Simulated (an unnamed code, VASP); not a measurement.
**Cross-check of SiC214 between VASP and the unnamed code**

Aim: how closely do two programs agree when they are given the same cell, functional and k mesh? Of the first pair: The structure shown is the start of the unnamed-code relaxation below; VASP solves that cell, so the two are compared at the walk's first step.

Method: plane waves, with VASP 6.6.1 beside it; LDA, in the unnamed code.

## 1. Set-up

The cell holds 215 atoms: 214 C and 1 Si. Cell: a = 10.595 Å, b = 10.595 Å, c = 10.595 Å, α = 90.0°, β = 90.0°, γ = 90.0°. It derives from C (C (Fd-3m)). Nearest the centre at fractional (0.458, 0.458, 0.542): Si215 at 0.01 Å, C105 at 1.92 Å, C113 at 1.92 Å, C112 at 1.92 Å, C109 at 1.92 Å, C108 at 1.92 Å, C110 at 1.93 Å, C127 at 2.61 Å. The cell carries charge −1.

## 2. The unnamed code: relaxation, LDA

The unnamed code runs on its default PAW (the set named soft_2) files.

The two programs are compared at the cell with which this relaxation starts, whose forces are those of its first step.

File input.yaml:

```yaml
relax:
  f_tol: 0.02
  max_steps: 80
  escape_saddle: false
crystal:
  lattice:
    - [10.59520894, 0.0, 0.0]
    - [0.0, 10.59520894, 0.0]
    - [0.0, 0.0, 10.59520894]
  atoms:
    - { symbol: C, position: [0.0, 0.0, 0.166666667] }
    - { symbol: C, position: [0.0, 0.166666667, 0.0] }
[... 13 atom lines left out ...]
    - { symbol: C, position: [0.25, 0.25, 0.583333333] }
[... 19 atom lines left out ...]
    - { symbol: C, position: [0.166666667, 0.5, 0.5] }
[... 2 atom lines left out ...]
    - { symbol: C, position: [0.25, 0.416666667, 0.416666667] }
    - { symbol: C, position: [0.25, 0.583333333, 0.583333333] }
[... 2 atom lines left out ...]
    - { symbol: C, position: [0.166666667, 0.333333333, 0.666666667] }
[... 3 atom lines left out ...]
    - { symbol: C, position: [0.25, 0.416666667, 0.75] }
[... 15 atom lines left out ...]
    - { symbol: C, position: [0.25, 0.75, 0.416666667] }
[... 3 atom lines left out ...]
    - { symbol: C, position: [0.166666667, 0.666666667, 0.666666667] }
[... 16 atom lines left out ...]
    - { symbol: C, position: [0.5, 0.166666667, 0.5] }
[... 1 atom line left out ...]
    - { symbol: C, position: [0.416666667, 0.25, 0.416666667] }
[... 1 atom line left out ...]
    - { symbol: C, position: [0.583333333, 0.25, 0.583333333] }
[... 1 atom line left out ...]
    - { symbol: C, position: [0.333333333, 0.166666667, 0.666666667] }
[... 3 atom lines left out ...]
    - { symbol: C, position: [0.416666667, 0.25, 0.75] }
[... 6 atom lines left out ...]
    - { symbol: C, position: [0.416666667, 0.416666667, 0.25] }
[... 2 atom lines left out ...]
    - { symbol: C, position: [0.583333333, 0.583333333, 0.25] }
    - { symbol: C, position: [0.333333333, 0.333333333, 0.5] }
    - { symbol: C, position: [0.333333333, 0.5, 0.333333333] }
    - { symbol: C, position: [0.5, 0.333333333, 0.333333333] }
    - { symbol: Si, position: [0.457924379, 0.457924379, 0.542075621] }
    - { symbol: C, position: [0.416666667, 0.583333333, 0.416666667] }
    - { symbol: C, position: [0.583333333, 0.416666667, 0.416666667] }
    - { symbol: C, position: [0.583333333, 0.583333333, 0.583333333] }
    - { symbol: C, position: [0.333333333, 0.333333333, 0.833333333] }
    - { symbol: C, position: [0.333333333, 0.5, 0.666666667] }
    - { symbol: C, position: [0.5, 0.333333333, 0.666666667] }
[... 1 atom line left out ...]
    - { symbol: C, position: [0.416666667, 0.416666667, 0.916666667] }
    - { symbol: C, position: [0.416666667, 0.583333333, 0.75] }
[... 9 atom lines left out ...]
    - { symbol: C, position: [0.583333333, 0.916666667, 0.25] }
[... 1 atom line left out ...]
    - { symbol: C, position: [0.333333333, 0.833333333, 0.333333333] }
[... 1 atom line left out ...]
    - { symbol: C, position: [0.5, 0.833333333, 0.5] }
[... 1 atom line left out ...]
    - { symbol: C, position: [0.416666667, 0.916666667, 0.416666667] }
[... 1 atom line left out ...]
    - { symbol: C, position: [0.583333333, 0.916666667, 0.583333333] }
[... 1 atom line left out ...]
    - { symbol: C, position: [0.333333333, 0.833333333, 0.666666667] }
[... 3 atom lines left out ...]
    - { symbol: C, position: [0.416666667, 0.916666667, 0.75] }
[... 14 atom lines left out ...]
    - { symbol: C, position: [0.75, 0.083333333, 0.583333333] }
[... 3 atom lines left out ...]
    - { symbol: C, position: [0.666666667, 0.0, 0.833333333] }
[... 14 atom lines left out ...]
    - { symbol: C, position: [0.916666667, 0.583333333, 0.25] }
    - { symbol: C, position: [0.666666667, 0.333333333, 0.5] }
[... 2 atom lines left out ...]
    - { symbol: C, position: [0.833333333, 0.5, 0.5] }
    - { symbol: C, position: [0.75, 0.416666667, 0.583333333] }
[... 2 atom lines left out ...]
    - { symbol: C, position: [0.916666667, 0.583333333, 0.583333333] }
    - { symbol: C, position: [0.666666667, 0.333333333, 0.833333333] }
[... 3 atom lines left out ...]
    - { symbol: C, position: [0.75, 0.416666667, 0.916666667] }
[... 10 atom lines left out ...]
    - { symbol: C, position: [0.916666667, 0.916666667, 0.25] }
[... 15 atom lines left out ...]
    - { symbol: C, position: [0.916666667, 0.916666667, 0.916666667] }
total_charge: -1
basis:
  ecutwfc: 420
  xc_grid: 2
hamiltonian:
  xc: lda
kpoints:
  mp_grid: { grid: [1, 1, 1] }
magnetization:
  spin_polarized: true
  initial_magnetization: 1
  spin_locking: { lock_magnetization: hard }
scf:
  occupations: { method: fermi_dirac, width: 0.01 }
  max_iter: 120
output:
  forces: true
checkpoint:
  write: "../relax.run"
  compress: false
  write_wavefunctions: true
  write_every: 100000
```

Started as:

```
> dft run input.yaml --threads 32 --pin off --max-ram 84787MiB --backend cuda --events-out ev --progress --plain --runs-dir out --max-vram 78GiB
```

Numbers of over 12 decimals in the logs are rounded to 6 here.

Output:

```text
Engine: dft, aarch64-unknown-linux-gnu
Pseudopotentials: kind: paw
Pseudopotential: C, paw, valence charge 4, recommended cutoff 420 eV (normal), C.paw
Pseudopotential: Si, paw, valence charge 4, recommended cutoff 420 eV (normal), Si.paw
Functional definition: SPW92
  exchange = slater_x
  correlation = pw_c
[...]
Crystal: 215 atoms, lattice volume = 1189.402 Å³
Basis set: ecut = 420 eV, 23127 PW (Γ), exchange–correlation on 144×144×144 points (8 copies of the dense FFT grid, shifted against one another)
Bands: 646, of which v1, the nominal top of the filled ones, is band 431 counted from 1 (430 counted from 0)
Symmetry: 6 space group operations
Space group: R3m (ITA 160), of the structure as read, at distance tolerance 1.1e-4 Å
Magnetic group: BNS 160.65 (UNI 1295), of the structure as read, at distance tolerance 1.1e-4 Å
k-points: 1
Non-local potential: C, projectors of the file, l = 0: 2, l = 1: 2, l = 2: 1
Non-local potential: Si, projectors of the file, l = 0: 2, l = 1: 2, l = 2: 2
PAW form: soft (Blöchl's): semilocal exchange-correlation on the pseudo side does not see the compensation charge
PAW frozen core: C, regenerated for the run's functional, and the local potential with it (the file was generated under x = pbe(κ = 0.804, μ = 0.219515), c = pbe(β = 0.066725))
PAW frozen core: Si, regenerated for the run's functional, and the local potential with it (the file was generated under x = pbe(κ = 0.804, μ = 0.219515), c = pbe(β = 0.066725))
PAW one-centre angular grid: C, 110 points (default); XC on 64 Gauss nodes
PAW one-centre angular grid: Si, 110 points (default); XC on 64 Gauss nodes
Initial density: superposition of atomic densities (chi_scale 0.1, normalization cell, long waves kept (reshape's long-wave potential 0.18 eV rms))
Starting moments: Σ|m| = 1 μB on 215 of 215 sites
Initial wavefunctions: pseudopotential atomic-orbital guess
[...]
Functional: x = slater, c = lda
SCF iter   1: F=—  HF=-52658.746369 eV  |Δ(HF+E_count)|=         —  Δρ=7.49e-2 (↑7.49e-2 ↓7.43e-2)  dr2=1.98e2  dr2_m=1.09e-2  M=1.000 μB ∫|m|=1.001 μB  Hψ=5264
preconditioner: auto → Kerker (q_TF=auto, 2.585 Å⁻¹)  [metal: Δε(μ)=0.000 eV  Ē_g=17.354 eV  σ=0.010 eV  W_gap=0.00  n_scr=364 (ndim 8)  ℏωp=31.6 eV  f_vac=0.000  D(μ)=50.00/eV (n_scr^D=436)]
spin=Collinear: Kerker preconditioning applied to the charge; magnetization (m = ρ↑ − ρ↓) channel mixes plain (no charge-response kernel on spin).
SCF iter   2: F=—  HF=-52631.605693 eV  |Δ(HF+E_count)|=    2.71e1  Δρ=5.63e-2 (↑5.63e-2 ↓5.59e-2)  dr2=1.17e2  dr2_m=1.06e-2  M=1.000 μB ∫|m|=1.005 μB  Hψ=2362
[...]
SCF iter  11: F=-52586.169543 eV  HF=-52586.169545 eV  |Δ(HF+E_count)|=   3.47e-6  Δρ=4.06e-6 (↑4.06e-6 ↓4.03e-6)  dr2=2.15e-6  dr2_m=8.05e-10  M=1.000 μB ∫|m|=1.050 μB  Hψ=2514
SCF 1 converged in 11 iterations: F = -52586.169543 eV  dr2 = 2.15e-6
  greatest PAW one-centre occupation: 0.647 electrons in one spin orbital (limit 2), on the C atom at site 113 (counted from 0), in its partial waves of l = 0
relax step   1: F+E_penalty+E_count = -52586.16954308 eV  Δ(F+E_penalty+E_count) = +0.000e0 eV  max|allowed force component| = 2.787e0 eV/Å  Δτ_max = 0.0000 Å  (11 SCF iters, dr2 threshold 1.00e-5 eV, accepted)
[...]
relax step   2: F+E_penalty+E_count = -52587.25422134 eV  Δ(F+E_penalty+E_count) = -1.085e0 eV  max|allowed force component| = 4.239e-1 eV/Å  Δτ_max = 0.0982 Å  (6 SCF iters, dr2 threshold 1.00e-4 eV, accepted)
[...]
relax step   3: F+E_penalty+E_count = -52587.33203068 eV  Δ(F+E_penalty+E_count) = -7.781e-2 eV  max|allowed force component| = 1.637e-1 eV/Å  Δτ_max = 0.0088 Å  (5 SCF iters, dr2 threshold 1.12e-5 eV, accepted)
[...]
relax step   4: F+E_penalty+E_count = -52587.34372093 eV  Δ(F+E_penalty+E_count) = -1.169e-2 eV  max|allowed force component| = 2.083e-2 eV/Å  Δτ_max = 0.0045 Å  (6 SCF iters, dr2 threshold 1.68e-6 eV, accepted)
[...]
relax step   5: F+E_penalty+E_count = -52587.34384916 eV  Δ(F+E_penalty+E_count) = -1.282e-4 eV  max|allowed force component| = 1.074e-2 eV/Å  Δτ_max = 0.0016 Å  (6 SCF iters, accepted)
[...]
NSCF: frozen V_eff on 1 k-points
the band table was solved once a step of the walk had ended and its energy, with any forces and stress, was formed, with the checks that follow a solve (6617 applications of the Hamiltonian). They found nothing against the state; the energy, forces and stress were not computed again (output.eigenvalues in the input reference)
SCF converged after 6 iterations
Stability checked in part: among states of this total moment the steps that led to this state did not find it unstable. No probe was made; neither looks for a lower state of another moment (fixed_total_moment; see scf.lower_state_search)
Magnetization: 1.0000 μB (431.0000 up, 430.0000 down)
Absolute magnetization: 1.0491 μB (∫|ρ↑−ρ↓|, with the PAW one-centre terms)
Spin contamination: 0.0005 ħ² per cell (⟨S²⟩ above its minimum at these occupations)
Per-site moments (μB) at R_I (Å): [(0.00074424, 0.630277), (0.000470578, 0.629420), (0.000470578, 0.629420), (0.00103371, 0.628706), (0.000541779, 0.630326), (0.000271535, 0.629420), (0.000271535, 0.629420), (0.000104281, 0.628706), (0.00104214
Free energy (F): -52587.343849 eV
Harris-Foulkes:  -52587.343849 eV  (|F-HF|=3.01e-8)
Internal energy: -52587.329986 eV  (E = F + TS)
E sigma→0 (E₀):  -52587.336918 eV
Entropy (-TS):   -0.013863 eV (-0.064 meV/atom)
Fermi energy:    14.644363 (↑ 16.121737, ↓ 14.644363) eV
--- Per-component energies (eV) ---
  E_band       = 3901.825300
  E_kinetic    = 20049.999441
  E_local      = -13303.794195  (includes V_loc(G=0)·N_el)
  E_nonlocal   = 6000.802983
  E_hartree    = 2909.040897
  E_xc         = -10474.113193
  E_vxc        = -13020.684553  (∫ρ·V_xc dr)
  E_paw        = -20146.769230  (= ΣΔE_a)
  E_vpaw       = -1642.583587  (= ΣTr[D̂ρ^β])
  E_aug_tail   = 0.001867  (compensation charges beyond the density's cutoff)
  E_ewald      = -37636.029044
  E_core_change = 13.530487  (= ΣΔE_core)
  E_smearing   = -0.013863  (= −TS)
  E_closure    = -0.000000  (closes the sum)
  E_deformation_potential = -22.219276  (in the stress; not in F)
  Σ components = -52587.343849   (vs F -52587.343849, Δ=0.00e0)
--- Forces (eV/Å), atoms counted from 1 ---
  atom   1  C     -0.00011449    -0.00011449    -0.00029186
  atom   2  C     -0.00022530    -0.00037600     0.00022530
  atom   3  C     -0.00037600    -0.00022530     0.00022530
  atom   4  C     -0.00061135    -0.00061135     0.00046504
  atom   5  C     -0.00009000    -0.00009000     0.00004353
  atom   6  C      0.00020582    -0.00034552     0.00021419
  [... 209 more lines of this table ...]
  max |Σ_I F_I| component: 1.26e-5 eV/Å
--- Band table (eV) ---
  k-point 0 ↑: bands = ["-8.1712", "-7.1685", "-7.1685", "-7.1603", "-7.1603", "-7.0845", "-6.9761", "-6.1679", "-6.1333", "-6.1333", "-6.1298", "-6.1298", "-6.1276", "-6.1276", "-6.0748", "-6.0539", 
  k-point 0 ↓: bands = ["-8.1677", "-7.1662", "-7.1662", "-7.1556", "-7.1556", "-7.0820", "-6.9693", "-6.1644", "-6.1308", "-6.1308", "-6.1270", "-6.1270", "-6.1228", "-6.1228", "-6.0721", "-6.0470", 
--- Relaxed structure (5 steps of the walk, 5 accepted, 0 SCFs on fresh bases) ---
  F+E_penalty+E_count = -52587.34384916 eV   max|allowed force component| = 1.074e-2 eV/Å
  atoms:
    - { symbol: C, position: [-0.00019886, -0.00019886, 0.166558] }
    - { symbol: C, position: [0.000442284, 0.166758, -0.000442284] }
    - { symbol: C, position: [0.166758, 0.000442284, -0.000442284] }
    - { symbol: C, position: [0.166575, 0.166575, 0.165726] }
    - { symbol: C, position: [0.083262, 0.083262, 0.249520] }
    - { symbol: C, position: [0.083602, 0.250129, 0.082467] }
  [... 209 more lines of this table ...]
```

It took 9.4 s on 1 × NVIDIA GB200 (shared by up to 2 runs) with 32 threads of Arm Neoverse V2, shared host; peak memory 1.9 GiB.

## 3. VASP: single point, LDA, start cell, pair 1

The same cell, functional (in two slightly different forms), mesh and smearing now go to VASP, with its own data sets.

Lines of VASP's logs that name or quote its potential files are left out.

File INCAR:

```
SYSTEM = SiC214
PREC = Accurate
ENCUT = 520
EDIFF = 1E-06
NELM = 200
ISMEAR = -1
SIGMA = 0.01
LREAL = Auto
ALGO = Normal
GGA = PW92
NELECT = 861
NBANDS = 581
ISPIN = 2
MAGMOM = 0 0 0 0 0 0 0 0 0 0 0 0 0 0 0 0 0 0 0 0 0 0 0 0 0 0 0 0 0 0 0 0 0 0 0 0 0 0 0 0 0 0 0 0 0 0 0 0 0 0 0 0 0 0 0 0 0 0 0 0 0 0 0 0 0 0 0 0 0 0 0 0 0 0 0 0 0 0 0 0 0 0 0 0 0 0 0 0 0 0 0 0 0 0 0 0 0 0 0 0 0 0 0 0 0.05 0 0 0.05 0.05 0.05 0 0.05 0.05 0 0 0 0 0 0 0 0 0 0 0 0 0 0 0 0 0 0 0 0 0 0 0 0 0 0 0 0 0 0 0 0 0 0 0 0 0 0 0 0 0 0 0 0 0 0 0 0 0 0 0 0 0 0 0 0 0 0 0 0 0 0 0 0 0 0 0 0 0 0 0 0 0 0 0 0 0 0 0 0 0 0 0 0 0 0 0 0 0 0 0 0 0 0 0 0 0 0 0 0 0 0.02
LORBIT = 11
LWAVE = .FALSE.
LCHARG = .FALSE.
ISIF = 2
NUPDOWN = 1
LASPH = .TRUE.
GGA_COMPAT = .FALSE.
```

File POSCAR:

```
SiC214
1.0
   10.5952089393      0.0000000000      0.0000000000
    0.0000000000     10.5952089393      0.0000000000
    0.0000000000      0.0000000000     10.5952089393
C Si
214 1
Direct
    0.0000000000      0.0000000000      0.1666791104
    0.0000000000      0.1666791104      0.0000000000
[... 13 atom lines left out ...]
    0.2500186655      0.2500186655      0.5833768862
[... 19 atom lines left out ...]
    0.1666791104      0.5000373311      0.5000373311
[... 2 atom lines left out ...]
    0.2500186655      0.4166977759      0.4166977759
    0.2500186655      0.5833768862      0.5833768862
[... 2 atom lines left out ...]
    0.1666791104      0.3333582207      0.6666220591
[... 3 atom lines left out ...]
    0.2500186655      0.4166977759      0.7499616143
[... 15 atom lines left out ...]
    0.2500186655      0.7499616143      0.4166977759
[... 3 atom lines left out ...]
    0.1666791104      0.6666220591      0.6666220591
[... 16 atom lines left out ...]
    0.5000373311      0.1666791104      0.5000373311
[... 1 atom line left out ...]
    0.4166977759      0.2500186655      0.4166977759
[... 1 atom line left out ...]
    0.5833768862      0.2500186655      0.5833768862
[... 1 atom line left out ...]
    0.3333582207      0.1666791104      0.6666220591
[... 3 atom lines left out ...]
    0.4166977759      0.2500186655      0.7499616143
[... 6 atom lines left out ...]
    0.4166977759      0.4166977759      0.2500186655
[... 2 atom lines left out ...]
    0.5833768862      0.5833768862      0.2500186655
    0.3333582207      0.3333582207      0.5000373311
    0.3333582207      0.5000373311      0.3333582207
    0.5000373311      0.3333582207      0.3333582207
    0.4166977759      0.5833768862      0.4166977759
    0.5833768862      0.4166977759      0.4166977759
    0.5833768862      0.5833768862      0.5833768862
    0.3333582207      0.3333582207      0.8333011695
    0.3333582207      0.5000373311      0.6666220591
    0.5000373311      0.3333582207      0.6666220591
    0.5000373311      0.5000373311      0.8333011695
[... 1 atom line left out ...]
    0.4166977759      0.5833768862      0.7499616143
    0.5833768862      0.4166977759      0.7499616143
[... 9 atom lines left out ...]
    0.3333582207      0.6666220591      0.5000373311
[... 1 atom line left out ...]
    0.5000373311      0.6666220591      0.3333582207
[... 1 atom line left out ...]
    0.4166977759      0.7499616143      0.5833768862
[... 1 atom line left out ...]
    0.5833768862      0.7499616143      0.4166977759
[... 1 atom line left out ...]
    0.3333582207      0.6666220591      0.8333011695
[... 1 atom line left out ...]
    0.5000373311      0.6666220591      0.6666220591
[... 3 atom lines left out ...]
    0.5833768862      0.7499616143      0.7499616143
[... 14 atom lines left out ...]
    0.7499616143      0.2500186655      0.4166977759
[... 3 atom lines left out ...]
    0.6666220591      0.1666791104      0.6666220591
[... 14 atom lines left out ...]
    0.6666220591      0.3333582207      0.5000373311
    0.6666220591      0.5000373311      0.3333582207
[... 2 atom lines left out ...]
    0.7499616143      0.4166977759      0.5833768862
    0.7499616143      0.5833768862      0.4166977759
[... 2 atom lines left out ...]
    0.6666220591      0.3333582207      0.8333011695
    0.6666220591      0.5000373311      0.6666220591
[... 3 atom lines left out ...]
    0.7499616143      0.5833768862      0.7499616143
[... 10 atom lines left out ...]
    0.6666220591      0.6666220591      0.5000373311
[... 15 atom lines left out ...]
    0.4579428332      0.4579428332      0.5420374466
```

File KPOINTS:

```
Automatic mesh
0
Gamma
1 1 1
0 0 0
```

PAW data sets: C and Si (LDA family, release 64).

Started as:

```
> export OMP_NUM_THREADS=3
> mpirun -np 1 vasp_gam
```

Output:

```text
[banner, memory and clock lines left out]
running    1 mpi-ranks, on    1 nodes
[...]
Offloading initialized ...    1 GPUs detected
[...]
|                                                                             |
|               ----> ADVICE to this user running VASP <----                  |
|                                                                             |
|     You enforced a specific xc type in the INCAR file but a different       |
|     [... a line on the potential file left out ...]
|     I HOPE YOU KNOW WHAT YOU ARE DOING!                                     |
|                                                                             |

 LDA part: xc-table for (Slater(with rela. corr.)+PW92), standard interpolation
 POSCAR, INCAR and KPOINTS ok, starting setup
[...]
entering main loop
       N       E                     dE             d eps       ncg     rms          rms(c)
DAV:   1     0.597445634732E+04    0.59745E+04   -0.52645E+05  2324   0.155E+03
DAV:   2    -0.165763911227E+04   -0.76321E+04   -0.71477E+04  3046   0.355E+02
DAV:   3    -0.223704019730E+04   -0.57940E+03   -0.57303E+03  2920   0.933E+01
DAV:   4    -0.225065361043E+04   -0.13613E+02   -0.13550E+02  2888   0.155E+01
DAV:   5    -0.225099237278E+04   -0.33876E+00   -0.33794E+00  2928   0.232E+00BRMIX: very serious problems
 the old and the new charge density differ
 old charge density:   860.00000 new  861.00000
    0.619E+01
DAV:   6    -0.217982289984E+04    0.71169E+02   -0.53923E+01  2744   0.885E+00    0.357E+01
DAV:   7    -0.215572751546E+04    0.24095E+02   -0.65158E+01  2712   0.966E+00    0.785E+00
DAV:   8    -0.215567425676E+04    0.53259E-01   -0.25550E+00  2824   0.203E+00    0.229E+00
DAV:   9    -0.215567540326E+04   -0.11465E-02   -0.40809E-01  2888   0.649E-01    0.220E+00
[...]
DAV:  15    -0.215566897103E+04    0.68990E-05   -0.64375E-05  2864   0.139E-02    0.144E-02
DAV:  16    -0.215566897324E+04   -0.22141E-05   -0.17205E-05  2888   0.604E-03    0.101E-02
DAV:  17    -0.215566897319E+04    0.46591E-07   -0.22149E-06  1976   0.190E-03
   1 F= -.21556690E+04 E0= -.21556620E+04  d E =-.138609E-01  mag=     1.0000
```

OUTCAR, selected parts (step 3):

```text
 magnetization (x)
# of ion       s       p       d       tot
------------------------------------------
    1        0.000   0.001   0.000   0.001
    2        0.000   0.001   0.000   0.001
    3        0.000   0.001   0.000   0.001
    4        0.000   0.001   0.000   0.001
    5        0.000   0.001   0.000   0.001
    6       -0.000   0.000   0.000   0.000
[...]
213        0.000   0.001   0.000   0.001
  214        0.000   0.001   0.000   0.001
  215       -0.002  -0.006   0.000  -0.008
--------------------------------------------------
tot          0.055   0.618   0.000   0.673
```

The run ends at a pressure of 3.82 GPa, with forces up to 2.8 eV/Å.

[end of part 1 of 2]

[Lines on the potential files, build, host, timing and source positions are cut from VASP's logs without a mark.]

[Logs are printed without paths, hosts, clocks, repeated set-up lines and the standing remarks that a program may print on its own settings, such as how far it seeks lower states.]

[Hosts, paths, dates, database ids (printed as entryN), source tags and the programs' standing remarks are cut or masked in the printed files.]

[VASP runs that did not converge can be left out without a line of their own.]
